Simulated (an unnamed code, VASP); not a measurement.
# Ge2AsP in two plane-wave programs, part 2 of 2

Wanted: the spread between two codes on one cell, functional and k mesh. The cell is invented: As first built, before any earlier steps moved the atoms: it takes the GeP structure with some of its atoms replaced by other elements, volume scaled by an estimate. It may not be a known or stable phase. The cell comes out of the VASP series on this material, whose earlier steps may have relaxed, scaled or displaced it; both programs get it as it stands.

VASP 6.6.1 and the unnamed code.

So far. Step 2 (VASP: band structure, PBE): The run ends at a pressure of -0.04 GPa, with forces up to 0.026 eV/Å.

### 5. VASP: band structure, r2SCAN

Level of this step: r2SCAN; plane waves and PAW (As, Ge_d, P); invented cell (VASP).

The same path points are solved in both programs, so levels can be compared one by one.

The input, INCAR:

```
SYSTEM = Ge2AsP
PREC = Accurate
ENCUT = 410
EDIFF = 1E-06
NELM = 100
ISMEAR = 0
SIGMA = 0.02
LREAL = .FALSE.
ALGO = Normal
METAGGA = R2SCAN
LASPH = .TRUE.
NBANDS = 33
LORBIT = 11
LWAVE = .FALSE.
LCHARG = .FALSE.
KPAR = 4
```

The input, POSCAR:

```
Ge2AsP
1.0
    5.2561927236      0.0000000000      0.0000000000
    0.0000000000      2.5345743308      2.9356581118
    0.0000000000     -2.5345743308      2.9356581118
As Ge P
1 2 1
Direct
    0.5000000000      0.0776452376      0.0776452376
    0.5000000000      0.5068856108      0.5068856108
    0.0000000000      0.9881297678      0.9881297678
    0.0000000000      0.5733373838      0.5733373838
```

The input, KPOINTS:

```
Automatic mesh
0
Gamma
3 4 4
0 0 0
```

The input, KPOINTS_OPT:

```
Line mode
16
Line-mode
Reciprocal
  0.00000000   0.00000000   0.00000000 GAMMA
  0.00000000   0.43635417  -0.43635417 X

  0.00000000   0.43635417  -0.43635417 X
  0.00000000   0.00000000  -0.50000000 S

  0.00000000   0.00000000  -0.50000000 S
 -0.50000000   0.00000000  -0.50000000 R

 -0.50000000   0.00000000  -0.50000000 R
 -0.50000000   0.43635417  -0.43635417 A

 -0.50000000   0.43635417  -0.43635417 A
 -0.50000000   0.00000000   0.00000000 Z

 -0.50000000   0.00000000   0.00000000 Z
  0.00000000   0.00000000   0.00000000 GAMMA

  0.00000000   0.00000000   0.00000000 GAMMA
  0.00000000  -0.50000000  -0.50000000 Y

  0.00000000  -0.50000000  -0.50000000 Y
  0.00000000  -0.43635417  -0.56364583 X1

  0.00000000  -0.43635417  -0.56364583 X1
 -0.50000000  -0.43635417  -0.56364583 A1

 -0.50000000  -0.43635417  -0.56364583 A1
 -0.50000000  -0.50000000  -0.50000000 T

 -0.50000000  -0.50000000  -0.50000000 T
  0.00000000  -0.50000000  -0.50000000 Y

 -0.50000000   0.00000000   0.00000000 Z
 -0.50000000  -0.50000000  -0.50000000 T
```

The projector-augmented-wave data sets are As, Ge_d and P (PBE family, release 64).

The run is started by

```
$ mpirun -np 4 vasp_std
```

Numbers of over 12 decimals in the logs are rounded to 6 here.

Log:

```text
[banner, memory and clock lines left out]
running    4 mpi-ranks, on    1 nodes
[...]
|                                                                             |
|               ----> ADVICE to this user running VASP <----                  |
|                                                                             |
|     You enforced a specific xc type in the INCAR file but a different       |
|     [... a line on the potential file left out ...]
|     I HOPE YOU KNOW WHAT YOU ARE DOING!                                     |
|                                                                             |

 LDA part: xc-table for (None), standard interpolation
 POSCAR, INCAR and KPOINTS ok, starting setup
[...]
entering main loop
       N       E                     dE             d eps       ncg     rms          rms(c)
DAV:   1     0.255126018809E+03    0.25513E+03   -0.15452E+04  1151   0.230E+03
DAV:   2    -0.720438322189E+01   -0.26233E+03   -0.24928E+03   932   0.592E+02
[...]
1 F= -.51089652E+02 E0= -.51088903E+02  d E =-.149801E-02
 Start KPOINTS_OPT (optional k-point list driver)
k-point batch [1-14\192]
       N       E                     dE             ncg
DAV:   1    -0.984445733239E+03   -0.88892E+04     1223
DAV:   2    -0.479456299514E+04   -0.38101E+04      924
DAV:   3    -0.545499606033E+04   -0.66043E+03     1119
DAV:   4    -0.548272237218E+04   -0.27726E+02     1093
DAV:   5    -0.548323171530E+04   -0.50934E+00     1136
DAV:   6    -0.548324454953E+04   -0.12834E-01     1142
DAV:   7    -0.548324502709E+04   -0.47756E-03     1184
DAV:   8    -0.548324504878E+04   -0.21695E-04     1088
DAV:   9    -0.548324504968E+04   -0.89567E-06      808
[...]
k-point batch [183-192\192]
       N       E                     dE             ncg
DAV:   1     0.148850686846E+04   -0.11274E+05      839
DAV:   2    -0.120054968193E+04   -0.26891E+04      660
DAV:   3    -0.167030349480E+04   -0.46975E+03      805
DAV:   4    -0.169113937437E+04   -0.20836E+02      760
DAV:   5    -0.169153233159E+04   -0.39296E+00      784
DAV:   6    -0.169154246472E+04   -0.10133E-01      775
DAV:   7    -0.169154284451E+04   -0.37978E-03      792
DAV:   8    -0.169154286084E+04   -0.16332E-04      783
DAV:   9    -0.169154286148E+04   -0.64519E-06      568
```

OUTCAR, selected parts (step 5):

```text
  Total       -1.5498014     -0.9183901     -0.9974197      0.0000000      0.0000000      0.0000000
  in kB      -31.7449646    -18.8116104    -20.4303934      0.0000000      0.0000000      0.0000000
  external PRESSURE =     -23.6623228 kB  Pullay stress =       0.0000000 kB

 POSITION                                       TOTAL-FORCE (eV/Angst)
 -----------------------------------------------------------------------------------
      2.62810      0.00000      0.45588         0.000000      0.000000      0.166931
      2.62810      0.00000      2.97609         0.000000      0.000000     -0.166199
      0.00000      0.00000      5.80162         0.000000      0.000000     -0.144300
      0.00000      0.00000      3.36625         0.000000      0.000000      0.143568
 -----------------------------------------------------------------------------------
    total drift:                                0.000000      0.000000     -0.014093

  FREE ENERGIE OF THE ION-ELECTRON SYSTEM (eV)
  ---------------------------------------------------
  free  energy   TOTEN  =       -51.0896521442 eV

  energy  without entropy=      -51.0881541311  energy(sigma->0) =      -51.08890314

[... 2 parts as in an earlier step ...]

[... 1 further part left out ...]
[key lines of the parts left out:]
E-fermi :   6.2085
```

At this level the cell is under a tension of 2.4 GPa, so at these settings it is away from equilibrium.

### 6. The unnamed code: band structure, r2SCAN

The same cell, functional, mesh and smearing now go to the unnamed code, which takes its cutoff from its data sets.

The cell comes out of the VASP series on this material, whose earlier steps may have relaxed, scaled or displaced it; both programs get it as it stands.

The input, input.yaml:

```yaml
crystal:
  lattice:
    - [5.2561927236, 0.0, 0.0]
    - [0.0, 2.5345743308, 2.9356581118]
    - [0.0, -2.5345743308, 2.9356581118]
  atoms:
    - { symbol: As, position: [0.5, 0.0776452376, 0.0776452376] }
    - { symbol: Ge, position: [0.5, 0.5068856108, 0.5068856108] }
    - { symbol: Ge, position: [0.0, 0.9881297678, 0.9881297678] }
    - { symbol: P, position: [0.0, 0.5733373838, 0.5733373838] }
hamiltonian:
  xc: r2scan
  pseudopotentials: { kind: paw }
kpoints:
  mp_grid: { grid: [3, 4, 4] }
  band_path:
    path:
      - [0.0, 0.0, 0.0]
      - [0.0, 0.17454, -0.17454]
      - [0.0, 0.37817, -0.37817]
      - [0.0, 0.34908, -0.44908]
      - [0.0, 0.14545, -0.47878]
      - [0.0, 0.0, -0.5]
      - [-0.23333, 0.0, -0.5]
      - [-0.46667, 0.0, -0.5]
      - [-0.5, 0.11636, -0.48303]
      - [-0.5, 0.31999, -0.45333]
      - [-0.5, 0.40726, -0.40726]
      - [-0.5, 0.20363, -0.20363]
      - [-0.5, 0.0, 0.0]
      - [-0.33333, 0.0, 0.0]
      - [-0.1, 0.0, 0.0]
      - [0.0, -0.06667, -0.06667]
      - [0.0, -0.3, -0.3]
      - [0.0, -0.5, -0.5]
      - [0.0, -0.47454, -0.52546]
      - [0.0, -0.44484, -0.55516]
      - [-0.1, -0.43635, -0.56365]
      - [-0.33333, -0.43635, -0.56365]
      - [-0.5, -0.43635, -0.56365]
      - [-0.5, -0.46606, -0.53394]
      - [-0.5, -0.49576, -0.50424]
      - [-0.36667, -0.5, -0.5]
      - [-0.13333, -0.5, -0.5]
      - [-0.5, -0.03333, -0.03333]
      - [-0.5, -0.26667, -0.26667]
      - [-0.5, -0.5, -0.5]
    npoints: 1
scf:
  occupations: { method: gaussian, width: 0.02 }
  n_extra_bands: 8
output:
  forces: true
  stress: true
  eigenvalues: true
```

The run is started by

```
$ dft run input.yaml --threads 2 --pin off --max-ram 4608MiB --backend cpu --events-out ev --progress --plain --runs-dir out
```

Log:

```text
[...]
Crystal: 4 atoms, lattice volume = 78.219 Å³
Basis set: ecut = 500 eV, 1985 PW (Γ), exchange–correlation on 160×120×120 points (64 copies of the dense FFT grid, shifted against one another)
Bands: 32, of which v1, the nominal top of the filled ones, is band 24 counted from 1 (23 counted from 0)
Symmetry: 4 space group operations
[...]
k-point 0: bands = [... 20 lower, 6.9190, 7.7633, 8.1255, 8.7176, 8.9253, 11.9644, 13.3518, 14.5134, ... 4 higher]
  k-point 1: bands = [... 20 lower, 6.6985, 7.5346, 7.5454, 8.4560, 11.0000, 12.2086, 13.7790, 14.3883, ... 4 higher]
  k-point 2: bands = [... 20 lower, 5.4539, 7.3846, 7.7004, 10.1268, 10.3077, 12.4212, 12.7848, 14.0774, ... 4 higher]
  k-point 13: bands = [... 20 lower, 4.6630, 5.1652, 5.4657, 8.4546, 10.3216, 13.6120, 13.7155, 15.4568, ... 4 higher]
[key lines of the parts left out:]
SCF converged after 7 iterations
Free energy (F): -14229.224501 eV
Fermi energy:    10.007444 eV
P = ⅓ Tr σ = -2.0825 GPa (-20.825 kbar)
```

The job ended after 15 s (2 threads of Arm Neoverse N1, shared host; peak memory 0.46 GiB).

### 7. Side by side

What differs besides the data sets and the points named for the pairs above, as far as they apply: VASP keeps PBE cores, the unnamed code makes them for the functional; the cutoff is 500 eV in the unnamed code and 410 eV in VASP. Total energies have different zeros and are not compared.

The two programs side by side:

```tsv
quantity	unnamed code	VASP	difference
pressure (GPa)	-2.08	-2.37	+0.28
```

Forces (eV/Å; atoms numbered as in POSCAR):

```tsv
atom	unnamed code x, y, z	VASP x, y, z
As1	0.000, 0.000, 0.173	0.000, 0.000, 0.167
Ge2	0.000, 0.000, -0.174	0.000, 0.000, -0.166
Ge3	0.000, 0.000, -0.133	0.000, 0.000, -0.144
P4	0.000, 0.000, 0.134	0.000, 0.000, 0.144
```

The forces differ by 5.1 meV/Å r.m.s., which is 5.7 % of the r.m.s. force of 0.09 eV/Å (both taken over all components). Levels from 3 eV below to 2 eV above the Fermi level differ by 3 meV r.m.s. and 12 meV at most; each VASP level is matched to the nearest of the unnamed code, which flatters the figure a little.

### 8. Results

```yaml
r_m_s_difference_of_levels_near_the_fermi_level_band_structure_pbe: 1.9 meV
r_m_s_difference_of_levels_near_the_fermi_level_band_structure_r2scan: 3.3 meV
```

The r.m.s. difference of levels near the Fermi level is 3.3 meV (band structure, r2SCAN), within the 80 meV picked in this series as the mark of a large difference. Differences of this kind measure data sets and numerical settings, not the functional's error against experiment.

[Lines on the potential files, build, host, timing and source positions are cut from VASP's logs without a mark.]

[Logs are printed without paths, hosts, clocks, repeated set-up lines and the standing remarks that a program may print on its own settings, such as how far it seeks lower states.]

[Hosts, paths, dates, database ids (printed as entryN), source tags and the programs' standing remarks are cut or masked in the printed files.]
